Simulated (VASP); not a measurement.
# RbSr3 (Pm-3m) in VASP: further runs

RbSr3 is run at these levels: PBEsol; tasks: single point.

All numbers are computed with VASP 6.6.1; they aren't measurements. Logs are shortened: lines on timing, memory, paths and dates and some standing lists are left out, and cuts for length are marked.

## Step 1: The cell of the first run

It takes space group Pm-3m (No. 221, cubic). The conventional cell has a = 6.247 Å, b = 6.247 Å, c = 6.247 Å, α = 90.00°, β = 90.00°, γ = 90.00°. Within 5.8 Å of Rb (site symmetry m-3m) lie 12 Sr at 4.42 Å. Sr (site symmetry 4/mmm) has 4 Rb at 4.42 Å and 8 Sr at 4.42 Å within 5.8 Å.

## Step 2: Single point, PBEsol

INCAR reads:

```
ALGO = Normal
EDIFF = 1E-6
ENCUT = 520
GGA = PS
ISIF = 2
ISMEAR = -1
LASPH = T
LCHARG = F
LREAL = F
LWAVE = F
NBANDS = 28
NELM = 100
PREC = Accurate
SIGMA = 0.1
```

KPOINTS reads:

```
k-points
0
Gamma
  4 4 4
```

POSCAR reads:

```
RbSr3
1.0
    6.2473850000      0.0000000000      0.0000000000
    0.0000000000      6.2473850000      0.0000000000
    0.0000000000      0.0000000000      6.2473850000
Rb Sr
1 3
Direct
    0.0000000000      0.0000000000      0.0000000000
    0.0000000000      0.5000000000      0.5000000000
    0.5000000000      0.0000000000      0.5000000000
    0.5000000000      0.5000000000      0.0000000000
```

Potentials or basis: VASP PAW PBE potentials, release 64 (Rb_sv, Sr_sv).

The run is started by

```bash
$ cat potpaw_PBE.64/Rb_sv/POTCAR potpaw_PBE.64/Sr_sv/POTCAR > POTCAR
$ mpirun -np 1 vasp_std > vasp.out
```

OUTCAR:

```text
EDIFF = 1E-6
   ENCUT = 520
   GGA = PS
   ISIF = 2
   ISMEAR = -1
   LASPH = T
   LREAL = F
   NELM = 100
   PREC = Accurate

 ion  position               nearest neighbor table
   1  0.000  0.000  0.000-   2 4.42   3 4.42   4 4.42   2 4.42   3 4.42   2 4.42   4 4.42   2 4.42
                             3 4.42   4 4.42   3 4.42   4 4.42
   2  0.000  0.500  0.500-   1 4.42   3 4.42   4 4.42   1 4.42   4 4.42   1 4.42   3 4.42   1 4.42
                             3 4.42   4 4.42   4 4.42   3 4.42
   3  0.500  0.000  0.500-   1 4.42   2 4.42   4 4.42   1 4.42   4 4.42   2 4.42   4 4.42   4 4.42
                             1 4.42   2 4.42   1 4.42   2 4.42
   4  0.500  0.500  0.000-   1 4.42   2 4.42   3 4.42   2 4.42   3 4.42   1 4.42   3 4.42   3 4.42
                             1 4.42   2 4.42   2 4.42   1 4.42

  LATTYP: Found a simple cubic cell.
 ALAT       =     6.2473850000

  Lattice vectors:

 A1 = (   6.2473850000,   0.0000000000,   0.0000000000)
 A2 = (   0.0000000000,   6.2473850000,   0.0000000000)
 A3 = (   0.0000000000,   0.0000000000,   6.2473850000)

Analysis of symmetry for initial positions (statically):
=====================================================================
 Subroutine PRICEL returns:
 Original cell was already a primitive cell.

 Routine SETGRP: Setting up the symmetry group for a
 simple cubic supercell.

 Subroutine GETGRP returns: Found 48 space group operations
 (whereof 48 operations were pure point group operations)
 out of a pool of 48 trial point group operations.

The static configuration has the point symmetry O_h .

Analysis of symmetry for dynamics (positions and initial velocities):
=====================================================================
 Subroutine PRICEL returns:
 Original cell was already a primitive cell.

 Routine SETGRP: Setting up the symmetry group for a
 simple cubic supercell.

 Subroutine GETGRP returns: Found 48 space group operations
 (whereof 48 operations were pure point group operations)
 out of a pool of 48 trial point group operations.

The dynamic configuration has the point symmetry O_h .

 Subroutine INISYM returns: Found 48 space group operations
 (whereof 48 operations are pure point group operations),
 and found     1 'primitive' translations

----------------------------------------------------------------------------------------

                                     Primitive cell

  volume of cell :     243.8343

  direct lattice vectors                    reciprocal lattice vectors
     6.247385000  0.000000000  0.000000000     0.160066972  0.000000000  0.000000000
     0.000000000  6.247385000  0.000000000     0.000000000  0.160066972  0.000000000
     0.000000000  0.000000000  6.247385000     0.000000000  0.000000000  0.160066972

  length of vectors
     6.247385000  6.247385000  6.247385000     0.160066972  0.160066972  0.160066972

  position of ions in fractional coordinates (direct lattice)
     0.000000000  0.000000000  0.000000000
     0.000000000  0.500000000  0.500000000
     0.500000000  0.000000000  0.500000000
     0.500000000  0.500000000  0.000000000

  ion indices of the primitive-cell ions
   primitive index   ion index
                 1           1
                 2           2
                 3           3
                 4           4

----------------------------------------------------------------------------------------

 KPOINTS: k-points

Automatic generation of k-mesh.
 Grid dimensions read from file:
 generate k-points for:    4    4    4

 Generating k-lattice:

  Cartesian coordinates                     Fractional coordinates (reciprocal lattice)
     0.040016743  0.000000000  0.000000000     0.250000000  0.000000000  0.000000000
     0.000000000  0.040016743  0.000000000     0.000000000  0.250000000  0.000000000
     0.000000000  0.000000000  0.040016743     0.000000000  0.000000000  0.250000000

  Length of vectors
     0.040016743  0.040016743  0.040016743

  Shift w.r.t. Gamma in fractional coordinates (k-lattice)
     0.000000000  0.000000000  0.000000000

 Subroutine IBZKPT returns following result:
 ===========================================

 Found     10 irreducible k-points:

 Following reciprocal coordinates:
            Coordinates               Weight
  0.000000  0.000000  0.000000      1.000000
  0.250000  0.000000  0.000000      6.000000
  0.500000  0.000000  0.000000      3.000000
  0.250000  0.250000  0.000000     12.000000
  0.500000  0.250000  0.000000     12.000000
  0.500000  0.500000  0.000000      3.000000
  0.250000  0.250000  0.250000      8.000000
  0.500000  0.250000  0.250000     12.000000
  0.500000  0.500000  0.250000      6.000000
  0.500000  0.500000  0.500000      1.000000
   k-points           NKPTS =     10   k-points in BZ     NKDIM =     10   number of bands    NBANDS=     28
   number of dos      NEDOS =    301   number of ions     NIONS =      4
   total plane-waves  NPLWV = 110592
   dimension x,y,z NGX =    48 NGY =   48 NGZ =   48
   dimension x,y,z NGXF=    96 NGYF=   96 NGZF=   96
   ions per type =               1   3
   NGX,Y,Z   is equivalent  to a cutoff of  12.77, 12.77, 12.77 a.u.
   NGXF,Y,Z  is equivalent  to a cutoff of  25.55, 25.55, 25.55 a.u.
 SYSTEM =  unknown system
   PREC   = accura    normal or accurate (medium, high low for compatibility)
   ISTART =      0    job   : 0-new  1-cont  2-samecut
   ICHARG =      2    charge: 1-file 2-atom 10-const
   ISPIN  =      1    spin polarized calculation?
   LNONCOLLINEAR =      F non collinear calculations
   LSORBIT =      F    spin-orbit coupling
   LASPH  =      T    aspherical Exc in radial PAW
   ENCUT  =  520.0 eV  38.22 Ry    6.18 a.u.  11.62 11.62 11.62*2*pi/ulx,y,z
   NELM   =    100;   NELMIN=  2; NELMDL= -5     # of ELM steps
   EDIFF  = 0.1E-05   stopping-criterion for ELM
   LREAL  =      F    real-space projection
   EDIFFG = 0.1E-04   stopping-criterion for IOM
   NSW    =      0    number of steps for IOM
   IBRION =     -1    ionic relax: 0-MD 1-quasi-New 2-CG
   NFREE  =      0    steps in history (QN), initial steepest desc. (CG)
   ISIF   =      2    stress and relaxation
   ISYM   =      2    0-nonsym 1-usesym 2-fastsym
   POTIM  = 0.5000    time-step for ionic-motion
   TEBEG  =    0.0;   TEEND  =   0.0 temperature during run
   PSTRESS=    0.0 pullay stress
   NELECT =      39.0000    total number of electrons
   NUPDOWN=      -1.0000    fix difference up-down
   EMIN   =  10.00;   EMAX   =-10.00  energy-range for DOS
   EFERMI =   0.00;   METHOD = LEGACY
   ISMEAR =    -1;   SIGMA  =   0.10  broadening in eV -4-tet -1-fermi 0-gaus
   EFERMI_NEDOS =   21; number of points for ismear=-14 and -15
   IALGO  =     38    algorithm
   IMIX   =      4    mixing-type and parameters
     AMIX     =   0.40;   BMIX     =  1.00
     AMIX_MAG =   1.60;   BMIX_MAG =  1.00
  volume/ion in A,a.u.               =      60.96       411.37
  Fermi-wavevector in a.u.,A,eV,Ry     =   0.888651  1.679308 10.744539  0.789701
  Thomas-Fermi vector in A             =   2.010109
   LORBIT       =      0    0 simple, 1 ext, 2 COOP (PROOUT), +10 PAW based schemes
   GGA     = PS    functional components
   LHFCALC =     F    Hartree Fock is set to
   AEXX    =    0.0000 exact exchange contribution
   IVDW    =     0    specifies the selected vdW correction
   LEPSILON=     F    determine dielectric tensor
   LRPA    =     F    only Hartree local field effects (RPA)
 non-spin polarized calculation
  energy-cutoff  :      520.00
  volume of cell :      243.83
 maximum number of plane-waves:      6704
 NGX is ok and might be reduce to    48
   NGX = 23   NGY = 23   NGZ = 23

 number of electron      39.0000001 magnetization

 Free energy of the ion-electron system (eV)
  ---------------------------------------------------
  ext. energy  EPLUGINS =         0.00000000
  ---------------------------------------------------
  free energy    TOTEN  =        -6.06347041 eV

  energy without entropy =       -5.91002993  energy(sigma->0) =       -5.98675017

 E-fermi :   1.0317     XC(G=0):  -7.0072

 val. band max:        1.0140792499   @ k =   0.5000   0.2500   0.2500
 cond. band min:       1.0714360082   @ k =   0.5000   0.2500   0.0000
 fundamental gap:      0.0573567583
 Fermi energy:         1.0316784238

 k-point     1 :       0.0000    0.0000    0.0000
  band No.  band energies     occupation
      1     -35.8245      2.00000
      2     -35.8161      2.00000
      3     -35.8161      2.00000
      4     -26.9070      2.00000
      5     -17.8457      2.00000
      6     -17.8457      2.00000
[... 20 lines left out ...]
     27       3.5719      0.00000
     28       3.5719      0.00000

 k-point     2 :       0.2500    0.0000    0.0000
  band No.  band energies     occupation
      1     -35.8234      2.00000
      2     -35.8172      2.00000
      3     -35.8161      2.00000
      4     -26.9070      2.00000
      5     -17.8388      2.00000
      6     -17.8388      2.00000
[... 20 lines left out ...]
     27       3.2002      0.00000
     28       3.6898      0.00000

 k-point     3 :       0.5000    0.0000    0.0000
  band No.  band energies     occupation
      1     -35.8217      2.00000
      2     -35.8189      2.00000
      3     -35.8161      2.00000
      4     -26.9070      2.00000
      5     -17.8289      2.00000
      6     -17.8289      2.00000
[... 20 lines left out ...]
     27       2.9728      0.00000
     28       3.0346      0.00000

 k-point     4 :       0.2500    0.2500    0.0000
  band No.  band energies     occupation
      1     -35.8225      2.00000
      2     -35.8175      2.00000
      3     -35.8167      2.00000
      4     -26.9070      2.00000
      5     -17.8428      2.00000
      6     -17.8318      2.00000
[... 144 lines left out ...]
     27       3.0315      0.00000
     28       3.3758      0.00000

 k-point     9 :       0.5000    0.5000    0.2500
  band No.  band energies     occupation
      1     -35.8189      2.00000
      2     -35.8189      2.00000
      3     -35.8189      2.00000
      4     -26.9069      2.00000
      5     -17.8513      2.00000
      6     -17.8400      2.00000
[... 20 lines left out ...]
     27       3.0653      0.00000
     28       3.2198      0.00000

 k-point    10 :       0.5000    0.5000    0.5000
  band No.  band energies     occupation
      1     -35.8189      2.00000
      2     -35.8189      2.00000
      3     -35.8189      2.00000
      4     -26.9069      2.00000
      5     -17.8516      2.00000
      6     -17.8516      2.00000
[... 20 lines left out ...]
     27       3.0180      0.00000
     28       3.3968      0.00000

------------------------ aborting loop because EDIFF is reached ----------------------------------------

  FORCE on cell =-STRESS in cart. coord.  units (eV):
  Direction    XX          YY          ZZ          XY          YZ          ZX
  --------------------------------------------------------------------------------------
  -------------------------------------------------------------------------------------
  Total       -0.6175971     -0.6175971     -0.6175971     -0.0000000     -0.0000000      0.0000000
  in kB       -4.0580836     -4.0580836     -4.0580836     -0.0000000     -0.0000000      0.0000000
  external PRESSURE =      -4.0580836 kB  Pullay stress =       0.0000000 kB

 VOLUME and BASIS-vectors are now :
 -----------------------------------------------------------------------------
  energy-cutoff  :      520.00
  volume of cell :      243.83
      direct lattice vectors                 reciprocal lattice vectors
     6.247385000  0.000000000  0.000000000     0.160066972  0.000000000  0.000000000
     0.000000000  6.247385000  0.000000000     0.000000000  0.160066972  0.000000000
     0.000000000  0.000000000  6.247385000     0.000000000  0.000000000  0.160066972

 POSITION                                       TOTAL-FORCE (eV/Angst)
 -----------------------------------------------------------------------------------
      0.00000      0.00000      0.00000         0.000000      0.000000      0.000000
      0.00000      3.12369      3.12369         0.000000      0.000000      0.000000
      3.12369      0.00000      3.12369         0.000000      0.000000      0.000000
      3.12369      3.12369      0.00000         0.000000      0.000000      0.000000
 -----------------------------------------------------------------------------------
    total drift:                                0.000000     -0.000000     -0.000000

  FREE ENERGIE OF THE ION-ELECTRON SYSTEM (eV)
  ---------------------------------------------------
  free  energy   TOTEN  =        -6.0634704090 eV

  energy  without entropy=       -5.9100299340  energy(sigma->0) =       -5.98675017
```

It took 2 min on 1 thread of AMD EPYC 7R13, shared host; peak memory 0.31 GiB.

Results:

```yaml
Free_energy: -6.0635 eV
Pressure: -0.4 GPa
```

Caveat: the PAW data sets were made with another functional, which shifts forces and pressure a little.

## Step 3: Single point, PBEsol

INCAR reads:

```
SYSTEM = RbSr3
PREC = Accurate ; ENCUT = 520
EDIFF = 1E-6 ; ISMEAR = -1
SIGMA = 0.1 ; LREAL = .FALSE.
LASPH = .TRUE. ; NELM = 80
ALGO = Normal ; ISIF = 2
LWAVE = .FALSE. ; LCHARG = .TRUE.
GGA = PS ; LELF = .TRUE.
LVHAR = .TRUE. ; NBANDS = 28
```

KPOINTS reads:

```
Automatic mesh
0
G
  4 4 4
  0 0 0
```

POSCAR is that of step 2.

Potentials or basis: VASP PAW PBE potentials, release 64 (Rb_sv, Sr_sv).

The run is started by

```bash
$ cat potpaw_PBE.64/Rb_sv/POTCAR potpaw_PBE.64/Sr_sv/POTCAR > POTCAR
$ mpirun -np 1 vasp_std > vasp.out
```

It took 2.3 min on 1 thread of AMD EPYC 7R13, shared host; peak memory 0.31 GiB.

The run converged. Its results:

- Free energy: -6.0635 eV
- Pressure: -0.4 GPa

Levels at points of the mesh, in eV from the Fermi level:
| k point | band 17 | band 18 | band 19 | band 20 | band 21 | band 22 | band 23 | band 24 |
| --- | --- | --- | --- | --- | --- | --- | --- | --- |
| (0.00, 0.00, 0.00) | -3.25 | -0.33 | -0.33 | -0.30 | 0.62 | 0.62 | 0.62 | 1.17 |
| (0.50, 0.00, 0.00) | -2.22 | -1.91 | 0.26 | 0.45 | 0.82 | 0.82 | 0.86 | 0.86 |
| (0.50, 0.50, 0.00) | -1.30 | -1.15 | -1.15 | -0.67 | 0.76 | 1.14 | 1.14 | 1.21 |
| (0.50, 0.50, 0.50) | -0.98 | -0.98 | -0.98 | -0.32 | -0.04 | 0.40 | 0.40 | 0.40 |

Caveat: the PAW data sets were made with another functional, which shifts forces and pressure a little.
